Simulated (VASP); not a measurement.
# LaPb3 (Pm-3m) in VASP: further runs

Runs on LaPb3. Level: PBEsol. Tasks: single point.

Everything below comes from runs of VASP 6.6.1. Logs are shortened: lines on timing, memory, paths and dates and some standing lists are left out, and cuts for length are marked.

## Step 1: The cell of the first run

It takes space group Pm-3m (No. 221, cubic). Conventional cell: a = 4.806 Å, b = 4.806 Å, c = 4.806 Å, α = 90.00°, β = 90.00°, γ = 90.00°. Within 4.5 Å of La (site symmetry m-3m) lie 12 Pb at 3.40 Å. Pb (site symmetry 4/mmm) has 4 La at 3.40 Å and 8 Pb at 3.40 Å within 4.5 Å.

## Step 2: Single point, PBEsol (27.75 Å³/atom)

INCAR

```
PREC = Accurate
ENCUT = 520
EDIFF = 1E-6
ISMEAR = -1
SIGMA = 0.05
LREAL = False
LASPH = True
NELM = 80
ALGO = Normal
ISIF = 2
LWAVE = False
LCHARG = True
GGA = PS
LELF = True
LVHAR = True
NBANDS = 34
```

KPOINTS

```
Automatic mesh
0
Gamma
  7 7 7
```

POSCAR

```
LaPb3
1.0
    4.8058494494      0.0000000000      0.0000000000
    0.0000000000      4.8058494494      0.0000000000
    0.0000000000      0.0000000000      4.8058494494
La Pb
1 3
Direct
    0.0000000000      0.0000000000      0.0000000000
    0.0000000000      0.5000000000      0.5000000000
    0.5000000000      0.0000000000      0.5000000000
    0.5000000000      0.5000000000      0.0000000000
```

Potentials or basis: VASP PAW PBE potentials, release 64 (La, Pb_d).

On the command line:

```
$ cat potpaw_PBE.64/La/POTCAR potpaw_PBE.64/Pb_d/POTCAR > POTCAR
$ mpirun -np 1 vasp_std > vasp.out
```

OUTCAR:

```text
PREC = Accurate
   ENCUT = 520
   EDIFF = 1E-6
   ISMEAR = -1
   LREAL = False
   LASPH = True
   NELM = 80
   ISIF = 2
   GGA = PS

 ion  position               nearest neighbor table
   1  0.000  0.000  0.000-   2 3.40   3 3.40   4 3.40   2 3.40   3 3.40   2 3.40   4 3.40   2 3.40
                             3 3.40   4 3.40   3 3.40   4 3.40
   2  0.000  0.500  0.500-   1 3.40   3 3.40   4 3.40   1 3.40   4 3.40   1 3.40   3 3.40   1 3.40
                             3 3.40   4 3.40   4 3.40   3 3.40
   3  0.500  0.000  0.500-   1 3.40   2 3.40   4 3.40   1 3.40   4 3.40   2 3.40   4 3.40   4 3.40
                             1 3.40   2 3.40   1 3.40   2 3.40
   4  0.500  0.500  0.000-   1 3.40   2 3.40   3 3.40   2 3.40   3 3.40   1 3.40   3 3.40   3 3.40
                             1 3.40   2 3.40   2 3.40   1 3.40

  LATTYP: Found a simple cubic cell.
 ALAT       =     4.8058494494

  Lattice vectors:

 A1 = (   4.8058494494,   0.0000000000,   0.0000000000)
 A2 = (   0.0000000000,   4.8058494494,   0.0000000000)
 A3 = (   0.0000000000,   0.0000000000,   4.8058494494)

Analysis of symmetry for initial positions (statically):
=====================================================================
 Subroutine PRICEL returns:
 Original cell was already a primitive cell.

 Routine SETGRP: Setting up the symmetry group for a
 simple cubic supercell.

 Subroutine GETGRP returns: Found 48 space group operations
 (whereof 48 operations were pure point group operations)
 out of a pool of 48 trial point group operations.

The static configuration has the point symmetry O_h .

Analysis of symmetry for dynamics (positions and initial velocities):
=====================================================================
 Subroutine PRICEL returns:
 Original cell was already a primitive cell.

 Routine SETGRP: Setting up the symmetry group for a
 simple cubic supercell.

 Subroutine GETGRP returns: Found 48 space group operations
 (whereof 48 operations were pure point group operations)
 out of a pool of 48 trial point group operations.

The dynamic configuration has the point symmetry O_h .

 Subroutine INISYM returns: Found 48 space group operations
 (whereof 48 operations are pure point group operations),
 and found     1 'primitive' translations

----------------------------------------------------------------------------------------

                                     Primitive cell

  volume of cell :     110.9968

  direct lattice vectors                    reciprocal lattice vectors
     4.805849449  0.000000000  0.000000000     0.208079760  0.000000000  0.000000000
     0.000000000  4.805849449  0.000000000     0.000000000  0.208079760  0.000000000
     0.000000000  0.000000000  4.805849449     0.000000000  0.000000000  0.208079760

  length of vectors
     4.805849449  4.805849449  4.805849449     0.208079760  0.208079760  0.208079760

  position of ions in fractional coordinates (direct lattice)
     0.000000000  0.000000000  0.000000000
     0.000000000  0.500000000  0.500000000
     0.500000000  0.000000000  0.500000000
     0.500000000  0.500000000  0.000000000

  ion indices of the primitive-cell ions
   primitive index   ion index
                 1           1
                 2           2
                 3           3
                 4           4

----------------------------------------------------------------------------------------

 KPOINTS: Automatic mesh

Automatic generation of k-mesh.
 Grid dimensions read from file:
 generate k-points for:    7    7    7

 Generating k-lattice:

  Cartesian coordinates                     Fractional coordinates (reciprocal lattice)
     0.029725680  0.000000000  0.000000000     0.142857143  0.000000000  0.000000000
     0.000000000  0.029725680  0.000000000     0.000000000  0.142857143  0.000000000
     0.000000000  0.000000000  0.029725680     0.000000000  0.000000000  0.142857143

  Length of vectors
     0.029725680  0.029725680  0.029725680

  Shift w.r.t. Gamma in fractional coordinates (k-lattice)
     0.000000000  0.000000000  0.000000000

 Subroutine IBZKPT returns following result:
 ===========================================

 Found     20 irreducible k-points:

 Following reciprocal coordinates:
            Coordinates               Weight
  0.000000  0.000000  0.000000      1.000000
  0.142857  0.000000  0.000000      6.000000
  0.285714  0.000000  0.000000      6.000000
  0.428571  0.000000  0.000000      6.000000
  0.142857  0.142857  0.000000     12.000000
  0.285714  0.142857  0.000000     24.000000
[... 12 lines left out ...]
  0.428571  0.428571  0.285714     24.000000
  0.428571  0.428571  0.428571      8.000000
   k-points           NKPTS =     20   k-points in BZ     NKDIM =     20   number of bands    NBANDS=     34
   number of dos      NEDOS =    301   number of ions     NIONS =      4
   total plane-waves  NPLWV =  46656
   dimension x,y,z NGX =    36 NGY =   36 NGZ =   36
   dimension x,y,z NGXF=    72 NGYF=   72 NGZF=   72
   ions per type =               1   3
   NGX,Y,Z   is equivalent  to a cutoff of  12.45, 12.45, 12.45 a.u.
   NGXF,Y,Z  is equivalent  to a cutoff of  24.91, 24.91, 24.91 a.u.
 SYSTEM =  unknown system
   PREC   = accura    normal or accurate (medium, high low for compatibility)
   ISTART =      0    job   : 0-new  1-cont  2-samecut
   ICHARG =      2    charge: 1-file 2-atom 10-const
   ISPIN  =      1    spin polarized calculation?
   LNONCOLLINEAR =      F non collinear calculations
   LSORBIT =      F    spin-orbit coupling
   LASPH  =      T    aspherical Exc in radial PAW
   ENCUT  =  520.0 eV  38.22 Ry    6.18 a.u.   8.94  8.94  8.94*2*pi/ulx,y,z
   NELM   =     80;   NELMIN=  2; NELMDL= -5     # of ELM steps
   EDIFF  = 0.1E-05   stopping-criterion for ELM
   LREAL  =      F    real-space projection
   EDIFFG = 0.1E-04   stopping-criterion for IOM
   NSW    =      0    number of steps for IOM
   IBRION =     -1    ionic relax: 0-MD 1-quasi-New 2-CG
   NFREE  =      0    steps in history (QN), initial steepest desc. (CG)
   ISIF   =      2    stress and relaxation
   ISYM   =      2    0-nonsym 1-usesym 2-fastsym
   POTIM  = 0.5000    time-step for ionic-motion
   TEBEG  =    0.0;   TEEND  =   0.0 temperature during run
   PSTRESS=    0.0 pullay stress
   NELECT =      53.0000    total number of electrons
   NUPDOWN=      -1.0000    fix difference up-down
   EMIN   =  10.00;   EMAX   =-10.00  energy-range for DOS
   EFERMI =   0.00;   METHOD = LEGACY
   ISMEAR =    -1;   SIGMA  =   0.05  broadening in eV -4-tet -1-fermi 0-gaus
   EFERMI_NEDOS =   21; number of points for ismear=-14 and -15
   IALGO  =     38    algorithm
   IMIX   =      4    mixing-type and parameters
     AMIX     =   0.40;   BMIX     =  1.00
     AMIX_MAG =   1.60;   BMIX_MAG =  1.00
  volume/ion in A,a.u.               =      27.75       187.26
  Fermi-wavevector in a.u.,A,eV,Ry     =   1.279568  2.418032 22.276733  1.637294
  Thomas-Fermi vector in A             =   2.412046
   LORBIT       =      0    0 simple, 1 ext, 2 COOP (PROOUT), +10 PAW based schemes
   GGA     = PS    functional components
   LHFCALC =     F    Hartree Fock is set to
   AEXX    =    0.0000 exact exchange contribution
   IVDW    =     0    specifies the selected vdW correction
   LEPSILON=     F    determine dielectric tensor
   LRPA    =     F    only Hartree local field effects (RPA)
 non-spin polarized calculation
  energy-cutoff  :      520.00
  volume of cell :      111.00
 maximum number of plane-waves:      3013
 NGX is ok and might be reduce to    36
   NGX = 17   NGY = 17   NGZ = 17

 number of electron      53.0000023 magnetization

 Free energy of the ion-electron system (eV)
  ---------------------------------------------------
  ext. energy  EPLUGINS =         0.00000000
  ---------------------------------------------------
  free energy    TOTEN  =       -19.26526333 eV

  energy without entropy =      -19.25361227  energy(sigma->0) =      -19.25943780

 E-fermi :   8.9061     XC(G=0): -10.8236

 val. band max:        8.8616315136   @ k =   0.2857   0.2857   0.1429
 cond. band min:       8.9875332797   @ k =   0.1429   0.1429   0.0000
 fundamental gap:      0.1259017661
 Fermi energy:         8.9061015650

 k-point     1 :       0.0000    0.0000    0.0000
  band No.  band energies     occupation
      1     -23.9408      2.00000
      2      -8.1851      2.00000
      3      -8.1851      2.00000
      4      -8.1851      2.00000
      5      -8.1654      2.00000
      6      -8.0023      2.00000
[... 26 lines left out ...]
     33      10.6824      0.00000
     34      10.8571      0.00000

 k-point     2 :       0.1429    0.0000    0.0000
  band No.  band energies     occupation
      1     -23.9399      2.00000
      2      -8.1854      2.00000
      3      -8.1854      2.00000
      4      -8.1854      2.00000
      5      -8.1803      2.00000
      6      -8.0258      2.00000
[... 26 lines left out ...]
     33      10.8537      0.00000
     34      10.9218      0.00000

 k-point     3 :       0.2857    0.0000    0.0000
  band No.  band energies     occupation
      1     -23.9378      2.00000
      2      -8.2706      2.00000
      3      -8.2295      2.00000
      4      -8.2295      2.00000
      5      -8.1689      2.00000
      6      -8.0228      2.00000
[... 26 lines left out ...]
     33      10.9304      0.00000
     34      11.0436      0.00000
[... 556 lines left out ...]
 k-point    19 :       0.4286    0.4286    0.2857
  band No.  band energies     occupation
      1     -23.9313      2.00000
      2      -8.2952      2.00000
      3      -8.0870      2.00000
      4      -8.0626      2.00000
      5      -8.0623      2.00000
      6      -8.0392      2.00000
[... 26 lines left out ...]
     33      10.9570      0.00000
     34      11.4533      0.00000

 k-point    20 :       0.4286    0.4286    0.4286
  band No.  band energies     occupation
      1     -23.9305      2.00000
      2      -8.1592      2.00000
      3      -8.0764      2.00000
      4      -8.0588      2.00000
      5      -8.0588      2.00000
      6      -8.0143      2.00000
[... 26 lines left out ...]
     33      10.9809      0.00000
     34      11.7405      0.00000

------------------------ aborting loop because EDIFF is reached ----------------------------------------

  FORCE on cell =-STRESS in cart. coord.  units (eV):
  Direction    XX          YY          ZZ          XY          YZ          ZX
  --------------------------------------------------------------------------------------
  -------------------------------------------------------------------------------------
  Total        1.9405718      1.9405718      1.9405718      0.0000000     -0.0000000      0.0000000
  in kB       28.0110773     28.0110773     28.0110773      0.0000000     -0.0000000      0.0000000
  external PRESSURE =      28.0110773 kB  Pullay stress =       0.0000000 kB

 VOLUME and BASIS-vectors are now :
 -----------------------------------------------------------------------------
  energy-cutoff  :      520.00
  volume of cell :      111.00
      direct lattice vectors                 reciprocal lattice vectors
     4.805849449  0.000000000  0.000000000     0.208079760  0.000000000  0.000000000
     0.000000000  4.805849449  0.000000000     0.000000000  0.208079760  0.000000000
     0.000000000  0.000000000  4.805849449     0.000000000  0.000000000  0.208079760

 POSITION                                       TOTAL-FORCE (eV/Angst)
 -----------------------------------------------------------------------------------
      0.00000      0.00000      0.00000         0.000000      0.000000      0.000000
      0.00000      2.40292      2.40292         0.000000      0.000000      0.000000
      2.40292      0.00000      2.40292         0.000000      0.000000      0.000000
      2.40292      2.40292      0.00000         0.000000      0.000000      0.000000
 -----------------------------------------------------------------------------------
    total drift:                                0.000000      0.000000      0.000000

  FREE ENERGIE OF THE ION-ELECTRON SYSTEM (eV)
  ---------------------------------------------------
  free  energy   TOTEN  =       -19.2652633346 eV

  energy  without entropy=      -19.2536122691  energy(sigma->0) =      -19.25943780
```

Wall time 92 s (1 thread of Intel Xeon Platinum 8488C (Sapphire Rapids), shared host); peak memory 0.25 GiB.

Results:

- Free energy: -19.2653 eV
- Pressure: 2.8 GPa
- Band gap on the k mesh: zero (an odd number of electrons rules out a gap without spin polarisation)

Caveat: the PAW data sets were made with another functional, which shifts forces and pressure a little; spin-orbit coupling is left out, which moves the levels of the heavy elements.

## Step 3: Single point, PBEsol (28.93 Å³/atom)

This run uses another cell than the first one, of 28.93 Å³/atom.

INCAR

```
ALGO = Normal
EDIFF = 1E-7
ENCUT = 520
GGA = PS
ISIF = 2
ISMEAR = -1
LASPH = True
LCHARG = False
LREAL = False
LWAVE = False
NBANDS = 34
NELM = 80
PREC = Accurate
SIGMA = 0.05
```

KPOINTS

```
k-points
0
Gamma
  7 7 7
```

POSCAR

```
LaPb3
1.0
    4.8730728334      0.0000000000      0.0000000000
    0.0000000000      4.8730728334      0.0000000000
    0.0000000000      0.0000000000      4.8730728334
La Pb
1 3
Direct
    0.0000000000      0.0000000000      0.0000000000
    0.0000000000      0.5000000000      0.5000000000
    0.5000000000      0.0000000000      0.5000000000
    0.5000000000      0.5000000000      0.0000000000
```

Potentials or basis: VASP PAW PBE potentials, release 64 (La, Pb_d).

On the command line:

```
$ cat potpaw_PBE.64/La/POTCAR potpaw_PBE.64/Pb_d/POTCAR > POTCAR
$ mpirun -np 1 vasp_std > vasp.out
```

Wall time 99 s (1 thread of Intel Xeon Platinum 8488C (Sapphire Rapids), shared host); peak memory 0.24 GiB.

The run converged. Its results:

| Item | Value |
| --- | --- |
| Free energy | -19.3100 eV |
| Pressure | 0.2 GPa |
| Band gap on the k mesh | zero (an odd number of electrons rules out a gap without spin polarisation) |

Levels at points of the mesh, in eV from the Fermi level:
| k point | band 24 | band 25 | band 26 | band 27 | band 28 | band 29 |
| --- | --- | --- | --- | --- | --- | --- |
| (0.00, 0.00, 0.00) | -2.43 | -2.43 | 0.83 | 0.83 | 0.83 | 1.56 |

Caveat: the PAW data sets were made with another functional, which shifts forces and pressure a little; spin-orbit coupling is left out, which moves the levels of the heavy elements.

## Step 4: Single point, PBEsol (29.82 Å³/atom)

This run uses another cell than the first one, of 29.82 Å³/atom.

INCAR

```
SYSTEM = LaPb3
PREC = Accurate ; ENCUT = 520
EDIFF = 1E-6 ; ISMEAR = -1
SIGMA = 0.05 ; LREAL = .FALSE.
LASPH = .TRUE. ; NELM = 100
ALGO = Normal ; ISIF = 2
LWAVE = .FALSE. ; LCHARG = .FALSE.
GGA = PS ; NBANDS = 34
```

KPOINTS

```
Automatic mesh
0
G
  7 7 7
  0 0 0
```

POSCAR

```
LaPb3
1.0
    4.9222991231      0.0000000000      0.0000000000
    0.0000000000      4.9222991231      0.0000000000
    0.0000000000      0.0000000000      4.9222991231
La Pb
1 3
Direct
    0.0000000000      0.0000000000      0.0000000000
    0.0000000000      0.5000000000      0.5000000000
    0.5000000000      0.0000000000      0.5000000000
    0.5000000000      0.5000000000      0.0000000000
```

On the command line:

```
$ cat potpaw_PBE.64/La/POTCAR potpaw_PBE.64/Pb_d/POTCAR > POTCAR
$ mpirun -np 1 vasp_std > vasp.out
```

Wall time 2 min (1 thread of Intel Xeon Platinum 8488C (Sapphire Rapids), shared host); peak memory 0.29 GiB.

The run converged. Its results:

| Quantity | Value |
| --- | --- |
| Free energy | -19.2976 eV |
| Pressure | -1.4 GPa |
| Band gap on the k mesh | zero (an odd number of electrons rules out a gap without spin polarisation) |

Levels at points of the mesh, in eV from the Fermi level:
```
           k point  band 24  band 25  band 26  band 27  band 28  band 29
(0.00, 0.00, 0.00)    -2.35    -2.35     0.81     0.81     0.81     1.50
```

Caveat: the PAW data sets were made with another functional, which shifts forces and pressure a little; spin-orbit coupling is left out, which moves the levels of the heavy elements.

(Part 1 of 2 ends here.)
